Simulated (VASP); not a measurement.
# NaPt2 (Fd-3m) in VASP: further runs

Runs on NaPt2. Level: r2SCAN. Tasks: single point.

All numbers are computed with VASP 6.6.1; they aren't measurements. Logs are shortened: lines on timing, memory, paths and dates and some standing lists are left out, and cuts for length are marked.

**1. The cell of the first run**

Symmetry: Fd-3m, No. 227, cubic system. The conventional cell has a = 7.580 Å, b = 7.580 Å, c = 7.580 Å, α = 90.00°, β = 90.00°, γ = 90.00°. Na (site symmetry -43m) has 12 Pt at 3.14 Å and 4 Na at 3.28 Å within 4.1 Å. Within 3.5 Å of Pt (site symmetry -3m) lie 6 Pt at 2.68 Å and 6 Na at 3.14 Å.

**2. Single point, r2SCAN**

The input, POSCAR:

```
NaPt2
1.0
    0.0000000000      3.7902293297      3.7902293297
    3.7902293297      0.0000000000      3.7902293297
    3.7902293297      3.7902293297      0.0000000000
Na Pt
2 4
Direct
    0.7500000000      0.7500000000      0.7500000000
    0.5000000000      0.5000000000      0.5000000000
    0.1250000000      0.1250000000      0.1250000000
    0.6250000000      0.1250000000      0.1250000000
    0.1250000000      0.1250000000      0.6250000000
    0.1250000000      0.6250000000      0.1250000000
```

The input, INCAR.step1:

```
SYSTEM = NaPt2
  ALGO = Normal
  EDIFF = 1E-4
  ENCUT = 520
  GGA = PE
  ISMEAR = 1
  LASPH = .True.
  LCHARG = .False.
  LREAL = .False.
  LWAVE = .True.
  NBANDS = 36
  NELM = 60
  PREC = Accurate
  SIGMA = 0.15
```

The input, INCAR.step2:

```
SYSTEM = NaPt2
  ALGO = Normal
  EDIFF = 1E-6
  ENCUT = 520
  ISIF = 2
  ISMEAR = 1
  ISTART = 1
  LASPH = .True.
  LCHARG = .True.
  LELF = .True.
  LMIXTAU = .True.
  LREAL = .False.
  LVHAR = .True.
  LWAVE = .False.
  METAGGA = R2SCAN
  NBANDS = 36
  NELM = 60
  PREC = Accurate
  SIGMA = 0.15
```

The input, KPOINTS:

```
k-points
0
Gamma
  6 6 6
  0 0 0
```

Potentials or basis: VASP PAW PBE potentials, release 64 (Na_pv, Pt).

On the command line:

```console
$ cat potpaw_PBE.64/Na_pv/POTCAR potpaw_PBE.64/Pt/POTCAR > POTCAR
$ cp INCAR.step1 INCAR
$ mpirun -np 1 vasp_std > vasp.out
$ cp INCAR.step2 INCAR
$ mpirun -np 1 vasp_std > vasp.out
```

OUTCAR:

```text
SYSTEM = NaPt2
   EDIFF = 1E-6
   ENCUT = 520
   ISIF = 2
   ISMEAR = 1
   ISTART = 1
   LASPH = .True.
   LREAL = .False.
   METAGGA = R2SCAN
   NELM = 60
   PREC = Accurate

 ion  position               nearest neighbor table
   1  0.750  0.750  0.750-   4 3.14   6 3.14   5 3.14   3 3.14   4 3.14   6 3.14   3 3.14   4 3.14
                             5 3.14   3 3.14   5 3.14   6 3.14
   2  0.500  0.500  0.500-   4 3.14   6 3.14   6 3.14   3 3.14   4 3.14   5 3.14   3 3.14   4 3.14
                             6 3.14   3 3.14   5 3.14   5 3.14
   3  0.125  0.125  0.125-   4 2.68   5 2.68   6 2.68   5 2.68   6 2.68   4 2.68   2 3.14   1 3.14
                             2 3.14   1 3.14   2 3.14   1 3.14
   4  0.625  0.125  0.125-   3 2.68   5 2.68   6 2.68   3 2.68   5 2.68   6 2.68   1 3.14   2 3.14
                             1 3.14   2 3.14   1 3.14   2 3.14
   5  0.125  0.125  0.625-   3 2.68   3 2.68   4 2.68   6 2.68   6 2.68   4 2.68   1 3.14   2 3.14
                             2 3.14   1 3.14   2 3.14   1 3.14
   6  0.125  0.625  0.125-   3 2.68   5 2.68   3 2.68   4 2.68   5 2.68   4 2.68   1 3.14   2 3.14
                             2 3.14   1 3.14   2 3.14   1 3.14

  LATTYP: Found a face centered cubic cell.
 ALAT       =     7.5804586594

  Lattice vectors:

 A1 = (   0.0000000000,   3.7902293297,   3.7902293297)
 A2 = (   3.7902293297,   0.0000000000,   3.7902293297)
 A3 = (   3.7902293297,   3.7902293297,   0.0000000000)

Analysis of symmetry for initial positions (statically):
=====================================================================
 Subroutine PRICEL returns:
 Original cell was already a primitive cell.

 Routine SETGRP: Setting up the symmetry group for a
 face centered cubic supercell.

 Subroutine GETGRP returns: Found 48 space group operations
 (whereof 24 operations were pure point group operations)
 out of a pool of 48 trial point group operations.

The static configuration has the point symmetry T_d .
 The point group associated with its full space group is O_h .

Analysis of symmetry for dynamics (positions and initial velocities):
=====================================================================
 Subroutine PRICEL returns:
 Original cell was already a primitive cell.

 Routine SETGRP: Setting up the symmetry group for a
 face centered cubic supercell.

 Subroutine GETGRP returns: Found 48 space group operations
 (whereof 24 operations were pure point group operations)
[... 102 lines left out ...]
   EDIFF  = 0.1E-05   stopping-criterion for ELM
   LREAL  =      F    real-space projection
   EDIFFG = 0.1E-04   stopping-criterion for IOM
   NSW    =      0    number of steps for IOM
   IBRION =     -1    ionic relax: 0-MD 1-quasi-New 2-CG
   NFREE  =      0    steps in history (QN), initial steepest desc. (CG)
   ISIF   =      2    stress and relaxation
   ISYM   =      2    0-nonsym 1-usesym 2-fastsym
   POTIM  = 0.5000    time-step for ionic-motion
   TEBEG  =    0.0;   TEEND  =   0.0 temperature during run
   PSTRESS=    0.0 pullay stress
   NELECT =      54.0000    total number of electrons
   NUPDOWN=      -1.0000    fix difference up-down
   EMIN   =  10.00;   EMAX   =-10.00  energy-range for DOS
   EFERMI =   0.00;   METHOD = LEGACY
   ISMEAR =     1;   SIGMA  =   0.15  broadening in eV -4-tet -1-fermi 0-gaus
   EFERMI_NEDOS =   21; number of points for ismear=-14 and -15
   IALGO  =     38    algorithm
   IMIX   =      4    mixing-type and parameters
     AMIX     =   0.40;   BMIX     =  1.00
     AMIX_MAG =   1.60;   BMIX_MAG =  1.00
  volume/ion in A,a.u.               =      18.15       122.48
  Fermi-wavevector in a.u.,A,eV,Ry     =   1.295778  2.448665 22.844734  1.679041
  Thomas-Fermi vector in A             =   2.427276
   LORBIT       =      0    0 simple, 1 ext, 2 COOP (PROOUT), +10 PAW based schemes
   METAGGA = R2SCAN    functional components
   LHFCALC =     F    Hartree Fock is set to
   AEXX    =    0.0000 exact exchange contribution
   IVDW    =     0    specifies the selected vdW correction
   LEPSILON=     F    determine dielectric tensor
   LRPA    =     F    only Hartree local field effects (RPA)
 non-spin polarized calculation
 Methfessel and Paxton  Order N= 1 SIGMA  =   0.15
  energy-cutoff  :      520.00
  volume of cell :      108.90
 maximum number of plane-waves:      2954
   NGX = 19   NGY = 19   NGZ = 19

 number of electron      53.9999990 magnetization

 Free energy of the ion-electron system (eV)
  ---------------------------------------------------
  ext. energy  EPLUGINS =         0.00000000
  ---------------------------------------------------
  free energy    TOTEN  =      -215.81784211 eV

  energy without entropy =     -215.81886856  energy(sigma->0) =     -215.81818426

 E-fermi :   5.8970     XC(G=0): -11.7970

 val. band max:        5.7338556669   @ k =  -0.3333   0.3333   0.1667
 cond. band min:       5.9055910743   @ k =   0.3333   0.1667   0.0000
 fundamental gap:      0.1717354073
 Fermi energy:         5.8970189227

 k-point     1 :       0.0000    0.0000    0.0000
  band No.  band energies     occupation
      1     -18.3895      2.00000
      2     -18.3890      2.00000
      3     -18.3890      2.00000
      4     -18.3550      2.00000
      5     -18.3546      2.00000
      6     -18.3546      2.00000
[... 613 lines left out ...]
     35      16.1583      0.00000
     36      16.1585      0.00000

------------------------ aborting loop because EDIFF is reached ----------------------------------------

  FORCE on cell =-STRESS in cart. coord.  units (eV):
  Direction    XX          YY          ZZ          XY          YZ          ZX
  --------------------------------------------------------------------------------------
  -------------------------------------------------------------------------------------
  Total       -2.4992974     -2.4992974     -2.4992974      0.0000000      0.0000000     -0.0000000
  in kB      -36.7707131    -36.7707131    -36.7707131      0.0000000      0.0000000     -0.0000000
  external PRESSURE =     -36.7707131 kB  Pullay stress =       0.0000000 kB

 VOLUME and BASIS-vectors are now :
 -----------------------------------------------------------------------------
  energy-cutoff  :      520.00
  volume of cell :      108.90
      direct lattice vectors                 reciprocal lattice vectors
     0.000000000  3.790229330  3.790229330    -0.131918139  0.131918139  0.131918139
     3.790229330  0.000000000  3.790229330     0.131918139 -0.131918139  0.131918139
     3.790229330  3.790229330  0.000000000     0.131918139  0.131918139 -0.131918139

 POSITION                                       TOTAL-FORCE (eV/Angst)
 -----------------------------------------------------------------------------------
      5.68534      5.68534      5.68534         0.000000      0.000000      0.000000
      3.79023      3.79023      3.79023        -0.000000     -0.000000     -0.000000
      0.94756      0.94756      0.94756        -0.000000      0.000000      0.000000
      0.94756      2.84267      2.84267        -0.000000      0.000000      0.000000
      2.84267      2.84267      0.94756        -0.000000      0.000000      0.000000
      2.84267      0.94756      2.84267        -0.000000      0.000000      0.000000
 -----------------------------------------------------------------------------------
    total drift:                                0.000000     -0.000000      0.000000

  FREE ENERGIE OF THE ION-ELECTRON SYSTEM (eV)
  ---------------------------------------------------
  free  energy   TOTEN  =      -215.8178421122 eV

  energy  without entropy=     -215.8188685645  energy(sigma->0) =     -215.81818426
```

Wall time 1.7 min (1 thread of Intel Xeon 6975P-C (Granite Rapids), shared host); peak memory 0.27 GiB.

What came out:

```yaml
Free_energy: -215.8178 eV
Pressure: -3.7 GPa
Band_gap_on_the_k_mesh: zero (bands 27 and 28 overlap by 2.22 eV)
```

Caveat: the cell stands under tension; the PAW data sets were made with another functional, which shifts forces and pressure a little; spin-orbit coupling is left out, which moves the levels of the heavy elements.

**3. Single point, r2SCAN**

This run uses another cell than the first one, of 18.50 Å³/atom.

Edit POSCAR of step 2 so:

```diff
@@ -2,5 +2,5 @@
 1.0
-    0.0000000000      3.7902293297      3.7902293297
-    3.7902293297      0.0000000000      3.7902293297
-    3.7902293297      3.7902293297      0.0000000000
+    0.0000000000      3.8143715687      3.8143715687
+    3.8143715687      0.0000000000      3.8143715687
+    3.8143715687      3.8143715687      0.0000000000
 Na Pt
```

The input, INCAR.step1:

```
SYSTEM = NaPt2
ALGO = Normal
EDIFF = 1E-4
ENCUT = 520
GGA = PE
ISMEAR = 1
LASPH = .True.
LCHARG = .False.
LREAL = .False.
LWAVE = .True.
NBANDS = 36
NELM = 100
PREC = Accurate
SIGMA = 0.15
```

The input, INCAR.step2:

```
SYSTEM = NaPt2
ALGO = Normal
EDIFF = 1E-6
ENCUT = 520
ISIF = 2
ISMEAR = 1
ISTART = 1
LASPH = .True.
LCHARG = .True.
LELF = .True.
LMIXTAU = .True.
LREAL = .False.
LVHAR = .True.
LWAVE = .False.
METAGGA = R2SCAN
NBANDS = 36
NELM = 100
PREC = Accurate
SIGMA = 0.15
```

KPOINTS is that of step 2.

Potentials or basis: VASP PAW PBE potentials, release 64 (Na_pv, Pt).

On the command line:

```console
$ cat potpaw_PBE.64/Na_pv/POTCAR potpaw_PBE.64/Pt/POTCAR > POTCAR
$ cp INCAR.step1 INCAR
$ mpirun -np 1 vasp_std > vasp.out
$ cp INCAR.step2 INCAR
$ mpirun -np 1 vasp_std > vasp.out
```

Wall time 1.8 min (1 thread of Intel Xeon 6975P-C (Granite Rapids), shared host); peak memory 0.27 GiB.

Results (log left out):

```yaml
Free_energy: -215.7552 eV
Pressure: -5.9 GPa
Band_gap_on_the_k_mesh: zero (bands 27 and 28 overlap by 2.15 eV)
```

Levels at points of the mesh, in eV from the Fermi level:
```
           k point  band 25  band 26  band 27  band 28  band 29  band 30
(0.00, 0.00, 0.00)     1.17     1.17     1.17     1.27     2.17     2.17
(0.50, 0.00, 0.00)    -1.19    -0.94    -0.94     1.17     2.03     3.31
(0.50, 0.50, 0.00)    -1.18    -1.18    -0.98    -0.98     2.48     2.48
```

Caveat: the cell stands under tension; the PAW data sets were made with another functional, which shifts forces and pressure a little; spin-orbit coupling is left out, which moves the levels of the heavy elements.
